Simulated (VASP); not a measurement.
# Calculated records

```cif
data_hf3zr2c5
_symmetry_space_group_name_H-M 'P 1'
_symmetry_Int_Tables_number 1
_cell_length_a 3.3063
_cell_length_b 3.3063
_cell_length_c 24.3358
_cell_angle_alpha 90.000
_cell_angle_beta 90.000
_cell_angle_gamma 90.000
_cell_volume 266.03
loop_
_atom_site_label
_atom_site_type_symbol
_atom_site_fract_x
_atom_site_fract_y
_atom_site_fract_z
_atom_site_occupancy
Hf1 Hf 0.00000 0.00000 0.30819 1
Hf2 Hf 0.00000 0.00000 0.50008 1
Hf3 Hf 0.00000 0.00000 0.68868 1
C4 C 0.50000 0.50000 0.30819 1
C5 C 0.00000 0.00000 0.40409 1
C6 C 0.50000 0.50000 0.50019 1
C7 C 0.00000 0.00000 0.59689 1
C8 C 0.50000 0.50000 0.69272 1
Zr9 Zr 0.50000 0.50000 0.40409 1
Zr10 Zr 0.50000 0.50000 0.59557 1
_calc_subject 'A slab model of the (0 0 1) face of HfZrC2'
_calc_method 'PBE; plane waves and PAW (Hf, C, Zr_sv) (and 1 further level or step)'
_calc_program 'VASP 6.6.1'
_calc_settings_of_one_run 'PAW datasets (Hf, C, Zr_sv), PAW release PBE 64, 6×6×1 k-mesh, ENCUT 400 eV, ISMEAR 0, SIGMA 0.1 eV'
_calc_notes 'Values taken over the cell’s volume include its vacuum. Spin-orbit coupling is left out, which matters for the heavy elements here. The cell in the plane was kept as given and was not relaxed here.'
_calc_work_function_of_the_clean_slab '4.24 eV'
_calc_polarisability_per_area_of_the_slab_or_monolayer '0.996 Å'
```

Measured cost of this study's runs, whether or not they are used above (VASP, PBE, Hf3Zr2C5, 10 atoms, k-mesh 6×6×1, cutoff 400 eV), all on 2 MPI ranks of Intel Xeon Platinum 8259CL at 2.50GHz (Skylake/Cascade Lake), shared host:

| run | runs | wall time |
| --- | --- | --- |
| relaxation of atoms | 1 | 79 s |
| SCF and DOS | 1 | 54 s |
| SCF | 3 | 40 to 44 s each |

[Lines on the potential files, build, host, timing and source positions are cut from VASP's logs without a mark.]

[Logs are printed without paths, hosts, clocks, repeated set-up lines and the standing remarks that a program may print on its own settings, such as how far it seeks lower states.]

[Hosts, paths, dates, database ids (printed as entryN), source tags and the programs' standing remarks are cut or masked in the printed files.]

[Runs that stopped without an error message from VASP are left out.]

[In band tables of VASP the shares of atoms and orbitals are scaled to a sum of 1 inside the atoms' spheres.]
